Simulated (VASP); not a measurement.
# CaPd3O4 (Pm-3n) in VASP: single point with r2SCAN

Aim: the single point of CaPd3O4 with r2SCAN.

All numbers are computed with VASP 6.6.1; they aren't measurements. Logs are shortened: lines on timing, memory, paths and dates and some standing lists are left out, and cuts for length are marked.

### Step 1. The cell of the first run

Symmetry: Pm-3n, No. 223, cubic system. The conventional cell has a = 5.762 Å, b = 5.762 Å, c = 5.762 Å, α = 90.00°, β = 90.00°, γ = 90.00°. Ca (site symmetry m-3) has 8 O at 2.49 Å and 12 Pd at 3.22 Å within 3.3 Å. Within 2.7 Å of Pd (site symmetry -4m2) lie 4 O at 2.04 Å. O (site symmetry 32) has 3 Pd at 2.04 Å and 2 Ca at 2.49 Å within 2.7 Å.

### Step 2. Single point, r2SCAN

The input, POSCAR:

```
CaPd3O4
1.0
    5.7615350617      0.0000000000      0.0000000000
    0.0000000000      5.7615350617      0.0000000000
    0.0000000000      0.0000000000      5.7615350617
Ca Pd O
2 6 8
Direct
    0.0000000000      0.0000000000      0.0000000000
    0.5000000000      0.5000000000      0.5000000000
    0.2500000000      0.0000000000      0.5000000000
    0.5000000000      0.7500000000      0.0000000000
    0.7500000000      0.0000000000      0.5000000000
    0.5000000000      0.2500000000      0.0000000000
    0.0000000000      0.5000000000      0.7500000000
    0.0000000000      0.5000000000      0.2500000000
    0.2500000000      0.2500000000      0.2500000000
    0.2500000000      0.7500000000      0.7500000000
    0.7500000000      0.7500000000      0.2500000000
    0.7500000000      0.2500000000      0.7500000000
    0.7500000000      0.7500000000      0.7500000000
    0.7500000000      0.2500000000      0.2500000000
    0.2500000000      0.2500000000      0.7500000000
    0.2500000000      0.7500000000      0.2500000000
```

The input, INCAR.step1:

```
ALGO = Normal
EDIFF = 1E-4
ENCUT = 520
GGA = PE
ISMEAR = 0
LASPH = True
LCHARG = False
LREAL = Auto
LWAVE = True
NBANDS = 78
NELM = 100
PREC = Accurate
SIGMA = 0.1
```

The input, INCAR.step2:

```
ALGO = Normal
EDIFF = 1E-6
ENCUT = 520
ISIF = 2
ISMEAR = 0
ISTART = 1
LASPH = True
LCHARG = True
LELF = True
LMIXTAU = True
LREAL = Auto
LVHAR = True
LWAVE = False
METAGGA = R2SCAN
NBANDS = 78
NELM = 100
PREC = Accurate
SIGMA = 0.1
```

The input, KPOINTS:

```
k-points
0
Gamma
  6 6 6
```

Potentials or basis: VASP PAW PBE potentials, release 64 (Ca_sv, Pd, O).

Launch:

```console
> cat potpaw_PBE.64/Ca_sv/POTCAR potpaw_PBE.64/Pd/POTCAR potpaw_PBE.64/O/POTCAR > POTCAR
> cp INCAR.step1 INCAR
> mpirun -np 1 vasp_std > vasp.out
> cp INCAR.step2 INCAR
> mpirun -np 1 vasp_std > vasp.out
```

OUTCAR:

```text
EDIFF = 1E-6
   ENCUT = 520
   ISIF = 2
   ISMEAR = 0
   ISTART = 1
   LASPH = True
   LREAL = Auto
   METAGGA = R2SCAN
   NELM = 100
   PREC = Accurate

 ion  position               nearest neighbor table
   1  0.000  0.000  0.000-   9 2.49  10 2.49  11 2.49  12 2.49  13 2.49  14 2.49  15 2.49  16 2.49
                             5 3.22   6 3.22   7 3.22   8 3.22   3 3.22   4 3.22   3 3.22   5 3.22
   2  0.500  0.500  0.500-   9 2.49  10 2.49  11 2.49  12 2.49  13 2.49  14 2.49  15 2.49  16 2.49
                             5 3.22   6 3.22   7 3.22   8 3.22   3 3.22   4 3.22   4 3.22   6 3.22
   3  0.250  0.000  0.500-   9 2.04  10 2.04  15 2.04  16 2.04   5 2.88   5 2.88   1 3.22   1 3.22
                             2 3.22   2 3.22
   4  0.500  0.750  0.000-  10 2.04  11 2.04  13 2.04  16 2.04   6 2.88   6 2.88   1 3.22   2 3.22
                             2 3.22   1 3.22
   5  0.750  0.000  0.500-  11 2.04  12 2.04  13 2.04  14 2.04   3 2.88   3 2.88   1 3.22   1 3.22
                             2 3.22   2 3.22
   6  0.500  0.250  0.000-   9 2.04  12 2.04  14 2.04  15 2.04   4 2.88   4 2.88   1 3.22   2 3.22
                             2 3.22   1 3.22
   7  0.000  0.500  0.750-  10 2.04  12 2.04  13 2.04  15 2.04   8 2.88   8 2.88   1 3.22   2 3.22
                             1 3.22   2 3.22
   8  0.000  0.500  0.250-   9 2.04  11 2.04  14 2.04  16 2.04   7 2.88   7 2.88   1 3.22   2 3.22
                             1 3.22   2 3.22
   9  0.250  0.250  0.250-   3 2.04   6 2.04   8 2.04   2 2.49   1 2.49
  10  0.250  0.750  0.750-   3 2.04   4 2.04   7 2.04   2 2.49   1 2.49
  11  0.750  0.750  0.250-   4 2.04   5 2.04   8 2.04   2 2.49   1 2.49
  12  0.750  0.250  0.750-   5 2.04   6 2.04   7 2.04   2 2.49   1 2.49
  13  0.750  0.750  0.750-   4 2.04   5 2.04   7 2.04   2 2.49   1 2.49
  14  0.750  0.250  0.250-   5 2.04   6 2.04   8 2.04   2 2.49   1 2.49
  15  0.250  0.250  0.750-   3 2.04   6 2.04   7 2.04   2 2.49   1 2.49
  16  0.250  0.750  0.250-   3 2.04   4 2.04   8 2.04   2 2.49   1 2.49

  LATTYP: Found a simple cubic cell.
 ALAT       =     5.7615350617

  Lattice vectors:

 A1 = (   5.7615350617,   0.0000000000,   0.0000000000)
 A2 = (   0.0000000000,   5.7615350617,   0.0000000000)
 A3 = (   0.0000000000,   0.0000000000,   5.7615350617)

Analysis of symmetry for initial positions (statically):
=====================================================================
 Subroutine PRICEL returns:
 Original cell was already a primitive cell.

 Routine SETGRP: Setting up the symmetry group for a
 simple cubic supercell.

 Subroutine GETGRP returns: Found 48 space group operations
 (whereof 24 operations were pure point group operations)
 out of a pool of 48 trial point group operations.

The static configuration has the point symmetry T_h .
 The point group associated with its full space group is O_h .

Analysis of symmetry for dynamics (positions and initial velocities):
=====================================================================
 Subroutine PRICEL returns:
 Original cell was already a primitive cell.

 Routine SETGRP: Setting up the symmetry group for a
 simple cubic supercell.

 Subroutine GETGRP returns: Found 48 space group operations
 (whereof 24 operations were pure point group operations)
 out of a pool of 48 trial point group operations.

The dynamic configuration has the point symmetry T_h .
 The point group associated with its full space group is O_h .

 Subroutine INISYM returns: Found 48 space group operations
 (whereof 24 operations are pure point group operations),
 and found     1 'primitive' translations

----------------------------------------------------------------------------------------

                                     Primitive cell

  volume of cell :     191.2558

  direct lattice vectors                    reciprocal lattice vectors
     5.761535062  0.000000000  0.000000000     0.173564855  0.000000000  0.000000000
     0.000000000  5.761535062  0.000000000     0.000000000  0.173564855  0.000000000
     0.000000000  0.000000000  5.761535062     0.000000000  0.000000000  0.173564855

  length of vectors
     5.761535062  5.761535062  5.761535062     0.173564855  0.173564855  0.173564855

  position of ions in fractional coordinates (direct lattice)
     0.000000000  0.000000000  0.000000000
     0.500000000  0.500000000  0.500000000
     0.250000000  0.000000000  0.500000000
     0.500000000  0.750000000  0.000000000
     0.750000000  0.000000000  0.500000000
     0.500000000  0.250000000  0.000000000
[... 8 lines left out ...]
     0.250000000  0.250000000  0.750000000
     0.250000000  0.750000000  0.250000000

  ion indices of the primitive-cell ions
   primitive index   ion index
                 1           1
                 2           2
                 3           3
                 4           4
                 5           5
                 6           6
[... 8 lines left out ...]
                15          15
                16          16

----------------------------------------------------------------------------------------

 KPOINTS: k-points

Automatic generation of k-mesh.
 Grid dimensions read from file:
 generate k-points for:    6    6    6

 Generating k-lattice:

  Cartesian coordinates                     Fractional coordinates (reciprocal lattice)
     0.028927476  0.000000000  0.000000000     0.166666667  0.000000000  0.000000000
     0.000000000  0.028927476  0.000000000     0.000000000  0.166666667  0.000000000
     0.000000000  0.000000000  0.028927476     0.000000000  0.000000000  0.166666667

  Length of vectors
     0.028927476  0.028927476  0.028927476

  Shift w.r.t. Gamma in fractional coordinates (k-lattice)
     0.000000000  0.000000000  0.000000000

 Subroutine IBZKPT returns following result:
 ===========================================

 Found     20 irreducible k-points:

 Following reciprocal coordinates:
            Coordinates               Weight
  0.000000  0.000000  0.000000      1.000000
  0.166667  0.000000  0.000000      6.000000
  0.333333  0.000000  0.000000      6.000000
  0.500000  0.000000  0.000000      3.000000
  0.166667  0.166667  0.000000     12.000000
  0.333333  0.166667  0.000000     24.000000
[... 12 lines left out ...]
  0.500000  0.500000  0.333333      6.000000
  0.500000  0.500000  0.500000      1.000000
   k-points           NKPTS =     20   k-points in BZ     NKDIM =     20   number of bands    NBANDS=     78
   number of dos      NEDOS =    301   number of ions     NIONS =     16
   total plane-waves  NPLWV = 110592
   dimension x,y,z NGX =    48 NGY =   48 NGZ =   48
   dimension x,y,z NGXF=    96 NGYF=   96 NGZF=   96
   ions per type =               2   6   8
   NGX,Y,Z   is equivalent  to a cutoff of  13.85, 13.85, 13.85 a.u.
   NGXF,Y,Z  is equivalent  to a cutoff of  27.70, 27.70, 27.70 a.u.
 SYSTEM =  unknown system
   PREC   = accura    normal or accurate (medium, high low for compatibility)
   ISTART =      1    job   : 0-new  1-cont  2-samecut
   ICHARG =      0    charge: 1-file 2-atom 10-const
   ISPIN  =      1    spin polarized calculation?
   LNONCOLLINEAR =      F non collinear calculations
   LSORBIT =      F    spin-orbit coupling
   LASPH  =      T    aspherical Exc in radial PAW
   ENCUT  =  520.0 eV  38.22 Ry    6.18 a.u.  10.71 10.71 10.71*2*pi/ulx,y,z
   NELM   =    100;   NELMIN=  2; NELMDL=  0     # of ELM steps
   EDIFF  = 0.1E-05   stopping-criterion for ELM
   LREAL  =      T    real-space projection
   EDIFFG = 0.1E-04   stopping-criterion for IOM
   NSW    =      0    number of steps for IOM
   IBRION =     -1    ionic relax: 0-MD 1-quasi-New 2-CG
   NFREE  =      0    steps in history (QN), initial steepest desc. (CG)
   ISIF   =      2    stress and relaxation
   ISYM   =      2    0-nonsym 1-usesym 2-fastsym
   POTIM  = 0.5000    time-step for ionic-motion
   TEBEG  =    0.0;   TEEND  =   0.0 temperature during run
   PSTRESS=    0.0 pullay stress
   NELECT =     128.0000    total number of electrons
   NUPDOWN=      -1.0000    fix difference up-down
   EMIN   =  10.00;   EMAX   =-10.00  energy-range for DOS
   EFERMI =   0.00;   METHOD = LEGACY
   ISMEAR =     0;   SIGMA  =   0.10  broadening in eV -4-tet -1-fermi 0-gaus
   EFERMI_NEDOS =   21; number of points for ismear=-14 and -15
   IALGO  =     38    algorithm
   IMIX   =      4    mixing-type and parameters
     AMIX     =   0.40;   BMIX     =  1.00
     AMIX_MAG =   1.60;   BMIX_MAG =  1.00
  volume/ion in A,a.u.               =      11.95        80.67
  Fermi-wavevector in a.u.,A,eV,Ry     =   1.431990  2.706068 27.900039  2.050595
  Thomas-Fermi vector in A             =   2.551666
   LORBIT       =      0    0 simple, 1 ext, 2 COOP (PROOUT), +10 PAW based schemes
   METAGGA = R2SCAN    functional components
   LHFCALC =     F    Hartree Fock is set to
   AEXX    =    0.0000 exact exchange contribution
   IVDW    =     0    specifies the selected vdW correction
   LEPSILON=     F    determine dielectric tensor
   LRPA    =     F    only Hartree local field effects (RPA)
 non-spin polarized calculation
 Gauss-broadening in eV      SIGMA  =   0.10
  energy-cutoff  :      520.00
  volume of cell :      191.26
 maximum number of plane-waves:      5232
 NGX is ok and might be reduce to    48
   NGX = 21   NGY = 21   NGZ = 21

 number of electron     127.9999983 magnetization

 Free energy of the ion-electron system (eV)
  ---------------------------------------------------
  ext. energy  EPLUGINS =         0.00000000
  ---------------------------------------------------
  free energy    TOTEN  =      -221.47798745 eV

  energy without entropy =     -221.46598558  energy(sigma->0) =     -221.47198652

 E-fermi :   6.8392     XC(G=0): -12.6652

 val. band max:        6.8041713990   @ k =   0.3333   0.0000   0.0000
 cond. band min:       6.8405034822   @ k =   0.3333   0.0000   0.0000
 fundamental gap:      0.0363320832
 Fermi energy:         6.8391540472

 k-point     1 :       0.0000    0.0000    0.0000
  band No.  band energies     occupation
      1     -34.5087      2.00000
      2     -34.5060      2.00000
      3     -15.0982      2.00000
      4     -15.0982      2.00000
      5     -15.0982      2.00000
      6     -14.7370      2.00000
[... 68 lines left out ...]
     75      12.7600      0.00000
     76      12.9756      0.00000

 k-point     2 :       0.1667    0.0000    0.0000
  band No.  band energies     occupation
      1     -34.5085      2.00000
      2     -34.5061      2.00000
      3     -15.0879      2.00000
      4     -15.0766      2.00000
      5     -15.0766      2.00000
      6     -14.7919      2.00000
[... 68 lines left out ...]
     75      12.7202      0.00000
     76      12.9913      0.00000

 k-point     3 :       0.3333    0.0000    0.0000
  band No.  band energies     occupation
      1     -34.5079      2.00000
      2     -34.5066      2.00000
      3     -15.0543      2.00000
      4     -15.0164      2.00000
      5     -15.0164      2.00000
      6     -14.8980      2.00000
[... 1332 lines left out ...]
     75      12.8200      0.00000
     76      12.9005      0.00000

 k-point    20 :       0.5000    0.5000    0.5000
  band No.  band energies     occupation
      1     -34.5070      2.00000
      2     -34.5070      2.00000
      3     -14.9551      2.00000
      4     -14.9551      2.00000
      5     -14.9551      2.00000
      6     -14.9551      2.00000
[... 68 lines left out ...]
     75      13.1344      0.00000
     76      13.1345      0.00000
 [bands above 76 left out]

------------------------ aborting loop because EDIFF is reached ----------------------------------------

  FORCE on cell =-STRESS in cart. coord.  units (eV):
  Direction    XX          YY          ZZ          XY          YZ          ZX
  --------------------------------------------------------------------------------------
  -------------------------------------------------------------------------------------
  Total        0.9759180      0.9759180      0.9759180     -0.0000000      0.0000000      0.0000000
  in kB        8.1754051      8.1754051      8.1754051     -0.0000000      0.0000000      0.0000000
  external PRESSURE =       8.1754051 kB  Pullay stress =       0.0000000 kB

 VOLUME and BASIS-vectors are now :
 -----------------------------------------------------------------------------
  energy-cutoff  :      520.00
  volume of cell :      191.26
      direct lattice vectors                 reciprocal lattice vectors
     5.761535062  0.000000000  0.000000000     0.173564855  0.000000000  0.000000000
     0.000000000  5.761535062  0.000000000     0.000000000  0.173564855  0.000000000
     0.000000000  0.000000000  5.761535062     0.000000000  0.000000000  0.173564855

 POSITION                                       TOTAL-FORCE (eV/Angst)
 -----------------------------------------------------------------------------------
      0.00000      0.00000      0.00000         0.000000     -0.000000     -0.000000
      2.88077      2.88077      2.88077         0.000000     -0.000000     -0.000000
      1.44038      0.00000      2.88077        -0.000000     -0.000000     -0.000000
      2.88077      4.32115      0.00000        -0.000000      0.000000      0.000000
      4.32115      0.00000      2.88077         0.000000      0.000000      0.000000
      2.88077      1.44038      0.00000         0.000000     -0.000000     -0.000000
[... 8 lines left out ...]
      1.44038      1.44038      4.32115         0.000000     -0.000000     -0.000000
      1.44038      4.32115      1.44038        -0.000000      0.000000      0.000000
 -----------------------------------------------------------------------------------
    total drift:                                0.000000     -0.000000      0.000000

  FREE ENERGIE OF THE ION-ELECTRON SYSTEM (eV)
  ---------------------------------------------------
  free  energy   TOTEN  =      -221.4779874482 eV

  energy  without entropy=     -221.4659855822  energy(sigma->0) =     -221.47198652
```

Wall time 22 min (1 thread of Intel Xeon Platinum 8488C (Sapphire Rapids), shared host); peak memory 0.46 GiB.

Results:

| Item | Value |
| --- | --- |
| Free energy | -221.4780 eV |
| Pressure | 0.8 GPa |
| Band gap on the k mesh | zero (bands 64 and 65 overlap by 0.09 eV) |

Caveat: the PAW data sets were made with another functional, which shifts forces and pressure a little.

The gap in the log of VASP goes by the Fermi energy; the results here count the filled bands.